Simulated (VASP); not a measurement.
# ZnPt3 (Pm-3m) in VASP: further runs

Runs on ZnPt3. Level: PBEsol. Tasks: single point.

Program: VASP 6.6.1. These are calculated values, not measurements. Logs are shortened: lines on timing, memory, paths and dates and some standing lists are left out, and cuts for length are marked.

## 1. The cell of the first run

It takes space group Pm-3m (No. 221, cubic). Conventional cell: a = 3.786 Å, b = 3.786 Å, c = 3.786 Å, α = 90.00°, β = 90.00°, γ = 90.00°. Zn (site symmetry m-3m) has 12 Pt at 2.68 Å within 3.5 Å. Within 3.5 Å of Pt (site symmetry 4/mmm) lie 4 Zn at 2.68 Å and 8 Pt at 2.68 Å.

## 2. Single point, PBEsol

Input file INCAR:

```
SYSTEM = ZnPt3
  ALGO = Normal
  EDIFF = 1E-7
  ENCUT = 520
  GGA = PS
  ISIF = 2
  ISMEAR = -1
  LASPH = .TRUE.
  LCHARG = .FALSE.
  LREAL = .FALSE.
  LWAVE = .FALSE.
  NBANDS = 29
  NELM = 80
  PREC = Accurate
  SIGMA = 0.1
```

Input file KPOINTS:

```
k-points
0
G
  6 6 6
  0 0 0
```

Input file POSCAR:

```
ZnPt3
1.0
    3.7862883005      0.0000000000      0.0000000000
    0.0000000000      3.7862883005      0.0000000000
    0.0000000000      0.0000000000      3.7862883005
Zn Pt
1 3
Direct
    0.0000000000      0.0000000000      0.0000000000
    0.0000000000      0.5000000000      0.5000000000
    0.5000000000      0.0000000000      0.5000000000
    0.5000000000      0.5000000000      0.0000000000
```

Potentials or basis: VASP PAW PBE potentials, release 64 (Zn, Pt).

Started as:

```
> cat potpaw_PBE.64/Zn/POTCAR potpaw_PBE.64/Pt/POTCAR > POTCAR
> mpirun -np 1 vasp_std > vasp.out
```

OUTCAR:

```text
SYSTEM = ZnPt3
   EDIFF = 1E-7
   ENCUT = 520
   GGA = PS
   ISIF = 2
   ISMEAR = -1
   LASPH = .TRUE.
   LREAL = .FALSE.
   NELM = 80
   PREC = Accurate

 ion  position               nearest neighbor table
   1  0.000  0.000  0.000-   2 2.68   3 2.68   4 2.68   2 2.68   3 2.68   2 2.68   4 2.68   2 2.68
                             3 2.68   4 2.68   3 2.68   4 2.68
   2  0.000  0.500  0.500-   1 2.68   3 2.68   4 2.68   1 2.68   4 2.68   1 2.68   3 2.68   1 2.68
                             3 2.68   4 2.68   4 2.68   3 2.68
   3  0.500  0.000  0.500-   1 2.68   2 2.68   4 2.68   1 2.68   4 2.68   2 2.68   4 2.68   4 2.68
                             1 2.68   2 2.68   1 2.68   2 2.68
   4  0.500  0.500  0.000-   1 2.68   2 2.68   3 2.68   2 2.68   3 2.68   1 2.68   3 2.68   3 2.68
                             1 2.68   2 2.68   2 2.68   1 2.68

  LATTYP: Found a simple cubic cell.
 ALAT       =     3.7862883005

  Lattice vectors:

 A1 = (   3.7862883005,   0.0000000000,   0.0000000000)
 A2 = (   0.0000000000,   3.7862883005,   0.0000000000)
 A3 = (   0.0000000000,   0.0000000000,   3.7862883005)

Analysis of symmetry for initial positions (statically):
=====================================================================
 Subroutine PRICEL returns:
 Original cell was already a primitive cell.

 Routine SETGRP: Setting up the symmetry group for a
 simple cubic supercell.

 Subroutine GETGRP returns: Found 48 space group operations
 (whereof 48 operations were pure point group operations)
 out of a pool of 48 trial point group operations.

The static configuration has the point symmetry O_h .

Analysis of symmetry for dynamics (positions and initial velocities):
=====================================================================
 Subroutine PRICEL returns:
 Original cell was already a primitive cell.

 Routine SETGRP: Setting up the symmetry group for a
 simple cubic supercell.

 Subroutine GETGRP returns: Found 48 space group operations
 (whereof 48 operations were pure point group operations)
 out of a pool of 48 trial point group operations.

The dynamic configuration has the point symmetry O_h .

 Subroutine INISYM returns: Found 48 space group operations
 (whereof 48 operations are pure point group operations),
 and found     1 'primitive' translations

----------------------------------------------------------------------------------------

                                     Primitive cell

  volume of cell :      54.2801

  direct lattice vectors                    reciprocal lattice vectors
     3.786288300  0.000000000  0.000000000     0.264110897  0.000000000  0.000000000
     0.000000000  3.786288300  0.000000000     0.000000000  0.264110897  0.000000000
     0.000000000  0.000000000  3.786288300     0.000000000  0.000000000  0.264110897

  length of vectors
     3.786288300  3.786288300  3.786288300     0.264110897  0.264110897  0.264110897

  position of ions in fractional coordinates (direct lattice)
     0.000000000  0.000000000  0.000000000
     0.000000000  0.500000000  0.500000000
     0.500000000  0.000000000  0.500000000
     0.500000000  0.500000000  0.000000000

  ion indices of the primitive-cell ions
   primitive index   ion index
                 1           1
                 2           2
                 3           3
                 4           4

----------------------------------------------------------------------------------------

 KPOINTS: k-points

Automatic generation of k-mesh.
 Grid dimensions read from file:
 generate k-points for:    6    6    6

 Generating k-lattice:

  Cartesian coordinates                     Fractional coordinates (reciprocal lattice)
     0.044018483  0.000000000  0.000000000     0.166666667  0.000000000  0.000000000
     0.000000000  0.044018483  0.000000000     0.000000000  0.166666667  0.000000000
     0.000000000  0.000000000  0.044018483     0.000000000  0.000000000  0.166666667

  Length of vectors
     0.044018483  0.044018483  0.044018483

  Shift w.r.t. Gamma in fractional coordinates (k-lattice)
     0.000000000  0.000000000  0.000000000

 Subroutine IBZKPT returns following result:
 ===========================================

 Found     20 irreducible k-points:

 Following reciprocal coordinates:
            Coordinates               Weight
  0.000000  0.000000  0.000000      1.000000
  0.166667  0.000000  0.000000      6.000000
  0.333333  0.000000  0.000000      6.000000
  0.500000  0.000000  0.000000      3.000000
  0.166667  0.166667  0.000000     12.000000
  0.333333  0.166667  0.000000     24.000000
[... 12 lines left out ...]
  0.500000  0.500000  0.333333      6.000000
  0.500000  0.500000  0.500000      1.000000
   k-points           NKPTS =     20   k-points in BZ     NKDIM =     20   number of bands    NBANDS=     29
   number of dos      NEDOS =    301   number of ions     NIONS =      4
   total plane-waves  NPLWV =  21952
   dimension x,y,z NGX =    28 NGY =   28 NGZ =   28
   dimension x,y,z NGXF=    56 NGYF=   56 NGZF=   56
   ions per type =               1   3
   NGX,Y,Z   is equivalent  to a cutoff of  12.29, 12.29, 12.29 a.u.
   NGXF,Y,Z  is equivalent  to a cutoff of  24.59, 24.59, 24.59 a.u.
 SYSTEM =  ZnPt3
   PREC   = accura    normal or accurate (medium, high low for compatibility)
   ISTART =      0    job   : 0-new  1-cont  2-samecut
   ICHARG =      2    charge: 1-file 2-atom 10-const
   ISPIN  =      1    spin polarized calculation?
   LNONCOLLINEAR =      F non collinear calculations
   LSORBIT =      F    spin-orbit coupling
   LASPH  =      T    aspherical Exc in radial PAW
   ENCUT  =  520.0 eV  38.22 Ry    6.18 a.u.   7.04  7.04  7.04*2*pi/ulx,y,z
   NELM   =     80;   NELMIN=  2; NELMDL= -5     # of ELM steps
   EDIFF  = 0.1E-06   stopping-criterion for ELM
   LREAL  =      F    real-space projection
   EDIFFG = 0.1E-05   stopping-criterion for IOM
   NSW    =      0    number of steps for IOM
   IBRION =     -1    ionic relax: 0-MD 1-quasi-New 2-CG
   NFREE  =      0    steps in history (QN), initial steepest desc. (CG)
   ISIF   =      2    stress and relaxation
   ISYM   =      2    0-nonsym 1-usesym 2-fastsym
   POTIM  = 0.5000    time-step for ionic-motion
   TEBEG  =    0.0;   TEEND  =   0.0 temperature during run
   PSTRESS=    0.0 pullay stress
   NELECT =      42.0000    total number of electrons
   NUPDOWN=      -1.0000    fix difference up-down
   EMIN   =  10.00;   EMAX   =-10.00  energy-range for DOS
   EFERMI =   0.00;   METHOD = LEGACY
   ISMEAR =    -1;   SIGMA  =   0.10  broadening in eV -4-tet -1-fermi 0-gaus
   EFERMI_NEDOS =   21; number of points for ismear=-14 and -15
   IALGO  =     38    algorithm
   IMIX   =      4    mixing-type and parameters
     AMIX     =   0.40;   BMIX     =  1.00
     AMIX_MAG =   1.60;   BMIX_MAG =  1.00
  volume/ion in A,a.u.               =      13.57        91.58
  Fermi-wavevector in a.u.,A,eV,Ry     =   1.502949  2.840162 30.733598  2.258856
  Thomas-Fermi vector in A             =   2.614123
   LORBIT       =      0    0 simple, 1 ext, 2 COOP (PROOUT), +10 PAW based schemes
   GGA     = PS    functional components
   LHFCALC =     F    Hartree Fock is set to
   AEXX    =    0.0000 exact exchange contribution
   IVDW    =     0    specifies the selected vdW correction
   LEPSILON=     F    determine dielectric tensor
   LRPA    =     F    only Hartree local field effects (RPA)
 non-spin polarized calculation
  energy-cutoff  :      520.00
  volume of cell :       54.28
 maximum number of plane-waves:      1492
   NGX = 15   NGY = 15   NGZ = 15

 number of electron      42.0000004 magnetization

 Free energy of the ion-electron system (eV)
  ---------------------------------------------------
  ext. energy  EPLUGINS =         0.00000000
  ---------------------------------------------------
  free energy    TOTEN  =       -23.56807781 eV

  energy without entropy =      -23.47129635  energy(sigma->0) =      -23.51968708

 E-fermi :  10.4578     XC(G=0): -13.7955

 val. band max:       10.4527202059   @ k =   0.5000   0.5000   0.3333
 cond. band min:      10.4748947201   @ k =   0.1667   0.0000   0.0000
 fundamental gap:      0.0221745143
 Fermi energy:        10.4578284993

 k-point     1 :       0.0000    0.0000    0.0000
  band No.  band energies     occupation
      1      -0.6293      2.00000
      2       2.4029      2.00000
      3       2.4578      2.00000
      4       2.4578      2.00000
      5       2.7466      2.00000
      6       2.7466      2.00000
[... 21 lines left out ...]
     28      20.6398      0.00000
     29      20.6398      0.00000

 k-point     2 :       0.1667    0.0000    0.0000
  band No.  band energies     occupation
      1      -0.2478      2.00000
      2       2.5502      2.00000
      3       2.6249      2.00000
      4       2.6802      2.00000
      5       2.8391      2.00000
      6       2.8882      2.00000
[... 21 lines left out ...]
     28      20.8509      0.00000
     29      20.8509      0.00000

 k-point     3 :       0.3333    0.0000    0.0000
  band No.  band energies     occupation
      1       0.8155      2.00000
      2       2.6972      2.00000
      3       2.9619      2.00000
      4       3.0566      2.00000
      5       3.2294      2.00000
      6       3.2294      2.00000
[... 21 lines left out ...]
     28      19.8947      0.00000
     29      21.0024      0.00000

 k-point     4 :       0.5000    0.0000    0.0000
  band No.  band energies     occupation
      1       2.0747      2.00000
      2       2.2680      2.00000
      3       3.1275      2.00000
      4       3.1917      2.00000
      5       3.4487      2.00000
      6       3.4487      2.00000
[... 469 lines left out ...]
     28      18.6254      0.00000
     29      25.1719      0.00000

 k-point    19 :       0.5000    0.5000    0.3333
  band No.  band energies     occupation
      1       2.4765      2.00000
      2       2.4765      2.00000
      3       2.4875      2.00000
      4       2.4912      2.00000
      5       3.5388      2.00000
      6       3.6076      2.00000
[... 21 lines left out ...]
     28      17.1835      0.00000
     29      25.2469      0.00000

 k-point    20 :       0.5000    0.5000    0.5000
  band No.  band energies     occupation
      1       2.2485      2.00000
      2       2.3145      2.00000
      3       2.3145      2.00000
      4       2.3145      2.00000
      5       3.5760      2.00000
      6       3.5760      2.00000
[... 21 lines left out ...]
     28      16.1313      0.00000
     29      25.4516      0.00000

------------------------ aborting loop because EDIFF is reached ----------------------------------------

  FORCE on cell =-STRESS in cart. coord.  units (eV):
  Direction    XX          YY          ZZ          XY          YZ          ZX
  --------------------------------------------------------------------------------------
  -------------------------------------------------------------------------------------
  Total        7.0073625      7.0073625      7.0073625     -0.0000000      0.0000000     -0.0000000
  in kB      206.8350463    206.8350463    206.8350463     -0.0000000      0.0000000     -0.0000000
  external PRESSURE =     206.8350463 kB  Pullay stress =       0.0000000 kB

 VOLUME and BASIS-vectors are now :
 -----------------------------------------------------------------------------
  energy-cutoff  :      520.00
  volume of cell :       54.28
      direct lattice vectors                 reciprocal lattice vectors
     3.786288300  0.000000000  0.000000000     0.264110897  0.000000000  0.000000000
     0.000000000  3.786288300  0.000000000     0.000000000  0.264110897  0.000000000
     0.000000000  0.000000000  3.786288300     0.000000000  0.000000000  0.264110897

 POSITION                                       TOTAL-FORCE (eV/Angst)
 -----------------------------------------------------------------------------------
      0.00000      0.00000      0.00000         0.000000      0.000000      0.000000
      0.00000      1.89314      1.89314         0.000000      0.000000      0.000000
      1.89314      0.00000      1.89314         0.000000      0.000000      0.000000
      1.89314      1.89314      0.00000         0.000000      0.000000      0.000000
 -----------------------------------------------------------------------------------
    total drift:                                0.000000      0.000000      0.000000

  FREE ENERGIE OF THE ION-ELECTRON SYSTEM (eV)
  ---------------------------------------------------
  free  energy   TOTEN  =       -23.5680778142 eV

  energy  without entropy=      -23.4712963546  energy(sigma->0) =      -23.51968708
```

Run time: 57 s. Hardware: 1 thread of AMD EPYC 7R13, shared host; peak memory 0.14 GiB.

What came out:

| Quantity | Value |
| --- | --- |
| Free energy | -23.5681 eV |
| Pressure | 20.7 GPa |
| Band gap on the k mesh | zero (bands 21 and 22 overlap by 1.25 eV) |

Caveat: the cell stands under pressure; the PAW data sets were made with another functional, which shifts forces and pressure a little; spin-orbit coupling is left out, which moves the levels of the heavy elements.

## 3. Single point, PBEsol

This run uses another cell than the first one, of 13.96 Å³/atom.

Input file INCAR:

```
SYSTEM = ZnPt3
PREC     = Accurate       ! precision mode
ENCUT    = 520            ! plane-wave cutoff, eV
EDIFF    = 1E-6           ! SCF threshold, eV
ISMEAR   = -1             ! smearing method
SIGMA    = 0.1            ! smearing width, eV
LREAL    = .False.        ! projectors in reciprocal space
LASPH    = .True.         ! aspherical terms in the spheres
NELM     = 100            ! most SCF steps
ALGO     = Normal         ! electronic algorithm
ISIF     = 2              ! what is computed and relaxed
LWAVE    = .False.        ! write WAVECAR
LCHARG   = .False.        ! write CHGCAR
GGA      = PS             ! functional
NBANDS   = 29             ! bands
```

Input file KPOINTS:

```
Automatic mesh
0
Gamma
  6 6 6
  0 0 0
```

Input file POSCAR:

```
ZnPt3
1.0
    3.8225229261      0.0000000000      0.0000000000
    0.0000000000      3.8225229261      0.0000000000
    0.0000000000      0.0000000000      3.8225229261
Zn Pt
1 3
Direct
    0.0000000000      0.0000000000      0.0000000000
    0.0000000000      0.5000000000      0.5000000000
    0.5000000000      0.0000000000      0.5000000000
    0.5000000000      0.5000000000      0.0000000000
```

Potentials or basis: VASP PAW PBE potentials, release 64 (Zn, Pt).

Started as:

```
> cat potpaw_PBE.64/Zn/POTCAR potpaw_PBE.64/Pt/POTCAR > POTCAR
> mpirun -np 1 vasp_std > vasp.out
```

Wall time 53 s (1 thread of AMD EPYC 7R13, shared host); peak memory 0.14 GiB.

Results (log left out):

```yaml
Free_energy: -23.7250 eV
Pressure: 11.2 GPa
Band_gap_on_the_k_mesh: zero (bands 21 and 22 overlap by 1.18 eV)
```

Levels at points of the mesh, in eV from the Fermi level:
| k point | band 19 | band 20 | band 21 | band 22 | band 23 | band 24 |
| --- | --- | --- | --- | --- | --- | --- |
| (0.00, 0.00, 0.00) | 0.86 | 0.86 | 0.86 | 1.03 | 1.03 | 1.03 |
| (0.50, 0.00, 0.00) | -2.10 | -1.87 | -0.62 | 0.86 | 5.36 | 7.23 |
| (0.50, 0.50, 0.00) | -1.70 | -1.42 | -1.38 | 0.09 | 2.16 | 2.16 |
| (0.50, 0.50, 0.50) | -1.33 | -1.33 | -0.48 | 0.37 | 0.37 | 0.37 |

Caveat: the cell stands under pressure; the PAW data sets were made with another functional, which shifts forces and pressure a little; spin-orbit coupling is left out, which moves the levels of the heavy elements.

## 4. Single point, PBEsol

This run uses another cell than the first one, of 14.36 Å³/atom.

Input file INCAR:

```
PREC     = Accurate       # precision mode
ENCUT    = 520            # plane-wave cutoff, eV
EDIFF    = 1E-6           # SCF threshold, eV
ISMEAR   = -1             # smearing method
SIGMA    = 0.1            # smearing width, eV
LREAL    = F              # projectors in reciprocal space
LASPH    = T              # aspherical terms in the spheres
NELM     = 100            # most SCF steps
ALGO     = Normal         # electronic algorithm
ISIF     = 2              # what is computed and relaxed
LWAVE    = F              # write WAVECAR
LCHARG   = T              # write CHGCAR
GGA      = PS             # functional
LELF     = T              # ELF
LVHAR    = T            
NBANDS   = 29             # bands
```

Input file KPOINTS:

```
Automatic mesh
0
Gamma
  6 6 6
```

Input file POSCAR:

```
ZnPt3
1.0
    3.8580833209      0.0000000000      0.0000000000
    0.0000000000      3.8580833209      0.0000000000
    0.0000000000      0.0000000000      3.8580833209
Zn Pt
1 3
Direct
    0.0000000000      0.0000000000      0.0000000000
    0.0000000000      0.5000000000      0.5000000000
    0.5000000000      0.0000000000      0.5000000000
    0.5000000000      0.5000000000      0.0000000000
```

Started as:

```
> cat potpaw_PBE.64/Zn/POTCAR potpaw_PBE.64/Pt/POTCAR > POTCAR
> mpirun -np 1 vasp_std > vasp.out
```

Wall time 58 s (1 thread of AMD EPYC 7R13, shared host); peak memory 0.15 GiB.

It converged, with:

```yaml
Free_energy: -23.7972 eV
Pressure: 3.3 GPa
Band_gap_on_the_k_mesh: zero (bands 21 and 22 overlap by 1.11 eV)
```

Levels at points of the mesh, in eV from the Fermi level:
```
           k point  band 17  band 18  band 19  band 20  band 21  band 22  band 23  band 24  band 25  band 26
(0.00, 0.00, 0.00)    -0.69     0.34     0.81     0.81     0.81     1.09     1.09     1.09     7.15     8.39
(0.50, 0.00, 0.00)    -2.30    -2.01    -2.01    -1.79    -0.60     0.81     5.23     7.11     7.11     7.14
(0.50, 0.50, 0.00)    -2.47    -2.45    -1.63    -1.36    -1.35     0.10     2.08     2.08     8.25    10.50
(0.50, 0.50, 0.50)    -1.29    -1.29    -1.28    -1.28    -0.39     0.34     0.34     0.34     4.55     5.25
```

Caveat: the cell stands under pressure; the PAW data sets were made with another functional, which shifts forces and pressure a little; spin-orbit coupling is left out, which moves the levels of the heavy elements.

## 5. Overview

| cell | gap on the mesh (eV) | pressure (GPa) |
| --- | --- | --- |
| a = 3.786 Å, 4 atoms | none | 20.7 |
| a = 3.823 Å, 4 atoms | none | 11.2 |
| a = 3.858 Å, 4 atoms | none | 3.3 |

Alike in all rows: task single point; level PBEsol; potentials or basis VASP PAW PBE potentials, release 64 (Zn, Pt); no spin polarisation; k mesh 6 × 6 × 6; cutoff (eV) 520; smearing fermi-dirac 0.1 eV.

Caveats: the cell stands under pressure; the PAW data sets were made with another functional, which shifts forces and pressure a little; spin-orbit coupling is left out, which moves the levels of the heavy elements.

Absolute energies hang on the potentials; compare differences alone.
